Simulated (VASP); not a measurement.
# Si3N4 (Fd-3m) in VASP: notebook

Runs on Si3N4. Level: PBE-based global hybrid. Tasks: single point.

Program: VASP 6.6.1. These are calculated values, not measurements. Logs are shortened: lines on timing, memory, paths and dates and some standing lists are left out, and cuts for length are marked.

## 1. The cell of the first run

The structure is cubic, space group Fd-3m (No. 227). The conventional cell has a = 7.787 Å, b = 7.787 Å, c = 7.787 Å, α = 90.00°, β = 90.00°, γ = 90.00°. Si (site symmetry -3m) has 6 N at 1.89 Å within 2.5 Å. Within 2.4 Å of Si (site symmetry -43m) lie 4 N at 1.79 Å. N (site symmetry 3m) has 4 Si at 1.79 to 1.89 Å within 2.4 Å.

## 2. Single point, PBE-based global hybrid

POSCAR

```
Si3N4
1.0
    0.0000000000      3.8937180000      3.8937180000
    3.8937180000      0.0000000000      3.8937180000
    3.8937180000      3.8937180000      0.0000000000
Si N
6 8
Direct
    0.1250000000      0.1250000000      0.6250000000
    0.1250000000      0.6250000000      0.1250000000
    0.6250000000      0.1250000000      0.1250000000
    0.1250000000      0.1250000000      0.1250000000
    0.7500000000      0.7500000000      0.7500000000
    0.5000000000      0.5000000000      0.5000000000
    0.3675630000      0.3675630000      0.3675630000
    0.3526890000      0.8824370000      0.8824370000
    0.8824370000      0.8824370000      0.3526890000
    0.8824370000      0.3526890000      0.8824370000
    0.3675630000      0.3675630000      0.8973110000
    0.3675630000      0.8973110000      0.3675630000
    0.8824370000      0.8824370000      0.8824370000
    0.8973110000      0.3675630000      0.3675630000
```

INCAR.step1

```
SYSTEM = Si3N4
PREC = Accurate
ENCUT = 520
EDIFF = 1E-5
ISMEAR = 0
SIGMA = 0.01
LREAL = .False.
LASPH = .True.
NELM = 60
ALGO = Normal
ISIF = 2
LWAVE = .True.
GGA = PE
NBANDS = 45
LUSENCCL = .False.
```

INCAR.step2

```
SYSTEM = Si3N4
PREC = Accurate
ENCUT = 520
EDIFF = 1E-6
ISMEAR = 0
SIGMA = 0.01
LREAL = .False.
LASPH = .True.
NELM = 60
ALGO = Normal
ISIF = 2
LWAVE = .False.
LCHARG = .True.
GGA = PE
LHFCALC = .True.
AEXX = 0.05
PRECFOCK = Fast
LELF = .True.
LVHAR = .True.
ISTART = 1
NBANDS = 45
LUSENCCL = .False.
```

KPOINTS

```
Automatic mesh
0
Gamma
  4 4 4
  0 0 0
```

Potentials or basis: VASP PAW PBE potentials, release 64 (Si, N).

The run is started by

```bash
$ cat potpaw_PBE.64/Si/POTCAR potpaw_PBE.64/N/POTCAR > POTCAR
$ cp INCAR.step1 INCAR
$ mpirun -np 1 vasp_std > vasp.out
$ cp INCAR.step2 INCAR
$ mpirun -np 1 vasp_std > vasp.out
```

OUTCAR:

```text
SYSTEM = Si3N4
   PREC = Accurate
   ENCUT = 520
   EDIFF = 1E-6
   ISMEAR = 0
   LREAL = .False.
   LASPH = .True.
   NELM = 60
   ISIF = 2
   GGA = PE
   LHFCALC = .True.
   AEXX = 0.05
   PRECFOCK = Fast
   ISTART = 1

 ion  position               nearest neighbor table
   1  0.125  0.125  0.625-   7 1.89  13 1.89  10 1.89  12 1.89   8 1.89  14 1.89   4 2.75   2 2.75
                             3 2.75   4 2.75   2 2.75   3 2.75
   2  0.125  0.625  0.125-   7 1.89  13 1.89   9 1.89  11 1.89   8 1.89  14 1.89   4 2.75   1 2.75
                             1 2.75   3 2.75   4 2.75   3 2.75
   3  0.625  0.125  0.125-   7 1.89  13 1.89  10 1.89  11 1.89  12 1.89   9 1.89   4 2.75   1 2.75
                             2 2.75   1 2.75   2 2.75   4 2.75
   4  0.125  0.125  0.125-   9 1.89  11 1.89  10 1.89   8 1.89  12 1.89  14 1.89   1 2.75   2 2.75
                             3 2.75   1 2.75   2 2.75   3 2.75
   5  0.750  0.750  0.750-   8 1.79   9 1.79  10 1.79  13 1.79
   6  0.500  0.500  0.500-  11 1.79  12 1.79  14 1.79   7 1.79
   7  0.368  0.368  0.368-   6 1.79   2 1.89   3 1.89   1 1.89
   8  0.353  0.882  0.882-   5 1.79   4 1.89   1 1.89   2 1.89
   9  0.882  0.882  0.353-   5 1.79   4 1.89   2 1.89   3 1.89
  10  0.882  0.353  0.882-   5 1.79   4 1.89   1 1.89   3 1.89
  11  0.368  0.368  0.897-   6 1.79   4 1.89   2 1.89   3 1.89
  12  0.368  0.897  0.368-   6 1.79   4 1.89   1 1.89   3 1.89
  13  0.882  0.882  0.882-   5 1.79   2 1.89   3 1.89   1 1.89
  14  0.897  0.368  0.368-   6 1.79   4 1.89   1 1.89   2 1.89

  LATTYP: Found a face centered cubic cell.
 ALAT       =     7.7874360000

  Lattice vectors:

 A1 = (   0.0000000000,   3.8937180000,   3.8937180000)
 A2 = (   3.8937180000,   0.0000000000,   3.8937180000)
 A3 = (   3.8937180000,   3.8937180000,   0.0000000000)

Analysis of symmetry for initial positions (statically):
=====================================================================
 Subroutine PRICEL returns:
 Original cell was already a primitive cell.

 Routine SETGRP: Setting up the symmetry group for a
 face centered cubic supercell.

 Subroutine GETGRP returns: Found 48 space group operations
 (whereof 24 operations were pure point group operations)
 out of a pool of 48 trial point group operations.

The static configuration has the point symmetry T_d .
 The point group associated with its full space group is O_h .

[... 141 lines left out ...]
  volume/ion in A,a.u.               =       8.43        56.91
  Fermi-wavevector in a.u.,A,eV,Ry     =   1.334833  2.522469 24.242584  1.781780
  Thomas-Fermi vector in A             =   2.463584
   LORBIT       =      0    0 simple, 1 ext, 2 COOP (PROOUT), +10 PAW based schemes
   GGA     = PE    functional components
   LHFCALC =     T    Hartree Fock is set to
   PRECFOCK=fast      Normal, Fast or Accurate (Low or Medium for compatibility)
   ENCUT4O =  -1.0   cutoff for four orbital integrals eV
   NKREDX  =     1    reduce k-point grid by
   NKREDY  =     1    reduce k-point grid by
   NKREDZ  =     1    reduce k-point grid by
   AEXX    =    0.0500 exact exchange contribution
   HFSCREEN=    0.0000 screening length (either q_TF or 0.3 A-1)
   HFSCREENC=   0.0000 screening length for correlation (either q_TF or 0.3 A-1)
   ENCUTFOCK=  -1.0 apply spherical cutoff to Coloumb kernel
   IVDW    =     0    specifies the selected vdW correction
   LEPSILON=     F    determine dielectric tensor
   LRPA    =     F    only Hartree local field effects (RPA)
 non-spin polarized calculation
 Gauss-broadening in eV      SIGMA  =   0.01
  energy-cutoff  :      520.00
  volume of cell :      118.07
 maximum number of plane-waves:      3218
 NGX is ok and might be reduce to    42
  NGX = 24; NGY = 24; NGZ = 24

 number of electron      64.0000005 magnetization

 Free energy of the ion-electron system (eV)
  ---------------------------------------------------
  ext. energy  EPLUGINS =         0.00000000
  ---------------------------------------------------
  free energy    TOTEN  =      -118.48577521 eV

  energy without entropy =     -118.48577521  energy(sigma->0) =     -118.48577521

 E-fermi :   8.8831     XC(G=0): -11.6963

 val. band max:        8.8184598214   @ k =  -0.2500   0.2500   0.0000
 cond. band min:      12.5847666473   @ k =   0.0000   0.0000   0.0000
 fundamental gap:      3.7663068259
 Fermi energy:         8.8831429408

 k-point     1 :       0.0000    0.0000    0.0000
  band No.  band energies     occupation
      1     -10.2703      2.00000
      2      -6.9535      2.00000
      3      -6.0232      2.00000
      4      -6.0232      2.00000
      5      -6.0232      2.00000
      6      -5.0457      2.00000
[... 365 lines left out ...]
     43      19.2045      0.00000
     44      19.2045      0.00000
 [bands above 44 left out]

------------------------ aborting loop because EDIFF is reached ----------------------------------------

  FORCE on cell =-STRESS in cart. coord.  units (eV):
  Direction    XX          YY          ZZ          XY          YZ          ZX
  --------------------------------------------------------------------------------------
  -------------------------------------------------------------------------------------
  Total       -1.4789739     -1.4789739     -1.4789739     -0.0000000      0.0000000     -0.0000000
  in kB      -20.0700104    -20.0700104    -20.0700104     -0.0000000      0.0000000     -0.0000000
  external PRESSURE =     -20.0700104 kB  Pullay stress =       0.0000000 kB

 VOLUME and BASIS-vectors are now :
 -----------------------------------------------------------------------------
  energy-cutoff  :      520.00
  volume of cell :      118.07
      direct lattice vectors                 reciprocal lattice vectors
     0.000000000  3.893718000  3.893718000    -0.128411970  0.128411970  0.128411970
     3.893718000  0.000000000  3.893718000     0.128411970 -0.128411970  0.128411970
     3.893718000  3.893718000  0.000000000     0.128411970  0.128411970 -0.128411970

 POSITION                                       TOTAL-FORCE (eV/Angst)
 -----------------------------------------------------------------------------------
      2.92029      2.92029      0.97343         0.000000      0.000000      0.000000
      2.92029      0.97343      2.92029         0.000000      0.000000      0.000000
      0.97343      2.92029      2.92029         0.000000      0.000000      0.000000
      0.97343      0.97343      0.97343         0.000000      0.000000      0.000000
      5.84058      5.84058      5.84058         0.000000      0.000000      0.000000
      3.89372      3.89372      3.89372         0.000000      0.000000      0.000000
      2.86237      2.86237      2.86237        -0.014182     -0.014182     -0.014182
      6.87192      4.80923      4.80923         0.014182     -0.014182     -0.014182
      4.80923      4.80923      6.87192        -0.014182     -0.014182      0.014182
      4.80923      6.87192      4.80923        -0.014182      0.014182     -0.014182
      4.92506      4.92506      2.86237         0.014182      0.014182     -0.014182
      4.92506      2.86237      4.92506         0.014182     -0.014182      0.014182
      6.87192      6.87192      6.87192         0.014182      0.014182      0.014182
      2.86237      4.92506      4.92506        -0.014182      0.014182      0.014182
 -----------------------------------------------------------------------------------
    total drift:                               -0.000001     -0.000000     -0.000001

  FREE ENERGIE OF THE ION-ELECTRON SYSTEM (eV)
  ---------------------------------------------------
  free  energy   TOTEN  =      -118.4857752096 eV

  energy  without entropy=     -118.4857752096  energy(sigma->0) =     -118.48577521
```

OUTCAR.step1:

```text
SYSTEM = Si3N4
   PREC = Accurate
   ENCUT = 520
   EDIFF = 1E-5
   ISMEAR = 0
   LREAL = .False.
[... 634 lines left out ...]
      4.92506      2.86237      4.92506         0.001807     -0.001807      0.001807
      6.87192      6.87192      6.87192         0.001807      0.001807      0.001807
      2.86237      4.92506      4.92506        -0.001807      0.001807      0.001807
 -----------------------------------------------------------------------------------
    total drift:                                0.000000      0.000000      0.000000

  FREE ENERGIE OF THE ION-ELECTRON SYSTEM (eV)
  ---------------------------------------------------
  free  energy   TOTEN  =      -112.4803327044 eV

  energy  without entropy=     -112.4803327044  energy(sigma->0) =     -112.48033270
```

Run time: 11 min. Hardware: 1 × NVIDIA H100 80GB with 1 thread of AMD EPYC 7R13 (Zen 3), shared host; peak memory 1.2 GiB.

Results:

```yaml
Free_energy: -118.4858 eV
Pressure: -2.0 GPa
Largest_force: 0.025 eV/Å
Band_gap_on_the_k_mesh: 3.77 eV, indirect (least direct gap 3.78 eV)
```

Forces on the atoms (eV/Å):
```
Si   0.000  0.000  0.000
Si   0.000  0.000  0.000
Si   0.000  0.000  0.000
Si   0.000  0.000  0.000
Si   0.000  0.000  0.000
Si   0.000  0.000  0.000
N   -0.014 -0.014 -0.014
N    0.014 -0.014 -0.014
N   -0.014 -0.014  0.014
N   -0.014  0.014 -0.014
N    0.014  0.014 -0.014
N    0.014 -0.014  0.014
N    0.014  0.014  0.014
N   -0.014  0.014  0.014
```

Levels at points of the mesh, in eV from the valence-band top:
```
           k point  band 30  band 31  band 32  band 33  band 34  band 35
(0.00, 0.00, 0.00)    -0.01    -0.01    -0.01     3.77     3.77     3.77
(0.50, 0.00, 0.00)    -0.46    -0.31    -0.31     5.38     6.22     6.22
(0.50, 0.50, 0.00)    -1.09    -0.41    -0.41     7.11     7.11     7.43
```

Caveat: the PAW data sets were made with another functional, which shifts forces and pressure a little.

## 3. Single point, PBE-based global hybrid

POSCAR is that of step 2.

Changes to INCAR.step1 since step 2:

```diff
@@ -8,3 +8,3 @@
 LASPH = .True.
-NELM = 60
+NELM = 100
 ALGO = Normal
```

Changes to INCAR.step2 since step 2:

```diff
@@ -8,3 +8,3 @@
 LASPH = .True.
-NELM = 60
+NELM = 100
 ALGO = Normal
@@ -15,3 +15,3 @@
 LHFCALC = .True.
-AEXX = 0.05
+AEXX = 0.3
 PRECFOCK = Fast
```

KPOINTS is that of step 2.

Potentials or basis: VASP PAW PBE potentials, release 64 (Si, N).

The run is started by

```bash
$ cat potpaw_PBE.64/Si/POTCAR potpaw_PBE.64/N/POTCAR > POTCAR
$ cp INCAR.step1 INCAR
$ mpirun -np 1 vasp_std > vasp.out
$ cp INCAR.step2 INCAR
$ mpirun -np 1 vasp_std > vasp.out
```

OUTCAR:

```text
SYSTEM = Si3N4
   PREC = Accurate
   ENCUT = 520
   EDIFF = 1E-6
   ISMEAR = 0
   LREAL = .False.
   LASPH = .True.
   NELM = 100
   ISIF = 2
   GGA = PE
   LHFCALC = .True.
   AEXX = 0.3
   PRECFOCK = Fast
   ISTART = 1

 ion  position               nearest neighbor table
   1  0.125  0.125  0.625-   7 1.89  13 1.89  10 1.89  12 1.89   8 1.89  14 1.89   4 2.75   2 2.75
                             3 2.75   4 2.75   2 2.75   3 2.75
   2  0.125  0.625  0.125-   7 1.89  13 1.89   9 1.89  11 1.89   8 1.89  14 1.89   4 2.75   1 2.75
                             1 2.75   3 2.75   4 2.75   3 2.75
   3  0.625  0.125  0.125-   7 1.89  13 1.89  10 1.89  11 1.89  12 1.89   9 1.89   4 2.75   1 2.75
                             2 2.75   1 2.75   2 2.75   4 2.75
   4  0.125  0.125  0.125-   9 1.89  11 1.89  10 1.89   8 1.89  12 1.89  14 1.89   1 2.75   2 2.75
                             3 2.75   1 2.75   2 2.75   3 2.75
   5  0.750  0.750  0.750-   8 1.79   9 1.79  10 1.79  13 1.79
   6  0.500  0.500  0.500-  11 1.79  12 1.79  14 1.79   7 1.79
   7  0.368  0.368  0.368-   6 1.79   2 1.89   3 1.89   1 1.89
[... 594 lines left out ...]

  FORCE on cell =-STRESS in cart. coord.  units (eV):
  Direction    XX          YY          ZZ          XY          YZ          ZX
  --------------------------------------------------------------------------------------
  -------------------------------------------------------------------------------------
  Total       -8.6584738     -8.6584738     -8.6584738     -0.0000000     -0.0000000      0.0000000
  in kB     -117.4974520   -117.4974520   -117.4974520     -0.0000000     -0.0000000      0.0000000
  external PRESSURE =    -117.4974520 kB  Pullay stress =       0.0000000 kB

 VOLUME and BASIS-vectors are now :
 -----------------------------------------------------------------------------
  energy-cutoff  :      520.00
  volume of cell :      118.07
      direct lattice vectors                 reciprocal lattice vectors
     0.000000000  3.893718000  3.893718000    -0.128411970  0.128411970  0.128411970
     3.893718000  0.000000000  3.893718000     0.128411970 -0.128411970  0.128411970
     3.893718000  3.893718000  0.000000000     0.128411970  0.128411970 -0.128411970

 POSITION                                       TOTAL-FORCE (eV/Angst)
 -----------------------------------------------------------------------------------
      2.92029      2.92029      0.97343        -0.000000      0.000000      0.000000
      2.92029      0.97343      2.92029        -0.000000      0.000000      0.000000
      0.97343      2.92029      2.92029        -0.000000      0.000000      0.000000
      0.97343      0.97343      0.97343        -0.000000      0.000000      0.000000
      5.84058      5.84058      5.84058        -0.000000      0.000000      0.000000
      3.89372      3.89372      3.89372        -0.000000      0.000000      0.000000
      2.86237      2.86237      2.86237        -0.076783     -0.076783     -0.076783
      6.87192      4.80923      4.80923         0.076783     -0.076783     -0.076783
      4.80923      4.80923      6.87192        -0.076783     -0.076783      0.076783
      4.80923      6.87192      4.80923        -0.076783      0.076783     -0.076783
      4.92506      4.92506      2.86237         0.076783      0.076783     -0.076783
      4.92506      2.86237      4.92506         0.076783     -0.076783      0.076783
      6.87192      6.87192      6.87192         0.076783      0.076783      0.076783
      2.86237      4.92506      4.92506        -0.076783      0.076783      0.076783
 -----------------------------------------------------------------------------------
    total drift:                               -0.000001     -0.000001     -0.000001

  FREE ENERGIE OF THE ION-ELECTRON SYSTEM (eV)
  ---------------------------------------------------
  free  energy   TOTEN  =      -148.8635274163 eV

  energy  without entropy=     -148.8635274163  energy(sigma->0) =     -148.86352742
```

OSZICAR.step1:

```text
N       E                     dE             d eps       ncg     rms          rms(c)
DAV:   1     0.253714382243E+03    0.25371E+03   -0.32444E+04   720   0.135E+03
DAV:   2    -0.107316828070E+03   -0.36103E+03   -0.34471E+03   906   0.281E+02
DAV:   3    -0.125244555645E+03   -0.17928E+02   -0.17815E+02   928   0.641E+01
DAV:   4    -0.125441309502E+03   -0.19675E+00   -0.19622E+00   912   0.729E+00
DAV:   5    -0.125445029553E+03   -0.37201E-02   -0.37153E-02   867   0.921E-01    0.261E+01
DAV:   6    -0.112548954041E+03    0.12896E+02   -0.43200E+01   875   0.269E+01    0.119E+01
DAV:   7    -0.112498633380E+03    0.50321E-01   -0.25010E+00   928   0.692E+00    0.567E+00
DAV:   8    -0.112478729794E+03    0.19904E-01   -0.10843E-01   859   0.159E+00    0.191E+00
DAV:   9    -0.112479509878E+03   -0.78008E-03   -0.21266E-02   880   0.794E-01    0.299E-01
DAV:  10    -0.112480219069E+03   -0.70919E-03   -0.12358E-03   867   0.174E-01    0.114E-01
DAV:  11    -0.112480332071E+03   -0.11300E-03   -0.41722E-04   851   0.994E-02    0.347E-02
DAV:  12    -0.112480332704E+03   -0.63299E-06   -0.12202E-05   635   0.205E-02
   1 F= -.11248033E+03 E0= -.11248033E+03  d E =-.202063E-65
```

Wall time 19 min (1 × NVIDIA H100 80GB with 1 thread of AMD EPYC 7R13 (Zen 3), shared host); peak memory 1.2 GiB.

Results:

* Free energy: -148.8635 eV
* Pressure: -11.7 GPa
* Largest force: 0.133 eV/Å
* Band gap on the k mesh: 5.85 eV, indirect (least direct gap 5.87 eV)

Forces in eV/Å, atoms in the order of the input:
```
Si   0.000  0.000  0.000
Si   0.000  0.000  0.000
Si   0.000  0.000  0.000
Si   0.000  0.000  0.000
Si   0.000  0.000  0.000
Si   0.000  0.000  0.000
N   -0.077 -0.077 -0.077
N    0.077 -0.077 -0.077
N   -0.077 -0.077  0.077
N   -0.077  0.077 -0.077
N    0.077  0.077 -0.077
N    0.077 -0.077  0.077
N    0.077  0.077  0.077
N   -0.077  0.077  0.077
```

Levels at points of the mesh, in eV from the valence-band top:
```tsv
k point	band 29	band 30	band 31	band 32	band 33	band 34	band 35	band 36
(0.00, 0.00, 0.00)	-0.16	-0.02	-0.02	-0.02	5.85	5.85	5.85	7.59
(0.50, 0.00, 0.00)	-0.50	-0.50	-0.34	-0.34	7.57	8.42	8.42	9.02
(0.50, 0.50, 0.00)	-1.17	-1.17	-0.45	-0.45	9.41	9.41	9.74	9.74
```

Caveat: the PAW data sets were made with another functional, which shifts forces and pressure a little. A k mesh can miss the band edges.
